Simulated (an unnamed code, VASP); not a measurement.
One calculation of BaHg, two programs

```
Ba Hg
1.0
     4.17876    0.00000    0.00000
     0.00000    4.17876    0.00000
     0.00000    0.00000    4.17876
Ba Hg
1 1
Direct
  0.00000 0.00000 0.00000
  0.50000 0.50000 0.50000
```

Alike in both runs: task single point; functional PBE; k mesh 10 × 10 × 10; occupations methfessel-paxton of order 1, width 0.05 eV; no spin polarisation.

```csv
,VASP,unnamed code
version,VASP 6.6.1,unnamed code
potentials or method,"VASP PAW PBE potentials, release 64 (Ba_sv, Hg)","scalar-relativistic, plane waves, PAW"
plane-wave cutoff (eV),520,420
valence electrons in the cell,22,30
```

VASP gave:

```
gap on the k mesh at the Fermi level (eV) : none
pressure (GPa)                            : 0.7
```

**Question.** What did the unnamed code give for the same quantities?

**Answer.** gap on the k mesh at the Fermi level (eV): none; pressure (GPa): 0.4.

A gap of «none» marks a metal or a gap that the smearing closes. The functional is the same, so the differences come from potentials, cutoffs and numerics. The two sets of potentials don't hold the same shells in valence.

The runs have no spin-orbit coupling, so splittings on Ba, Hg are missing.
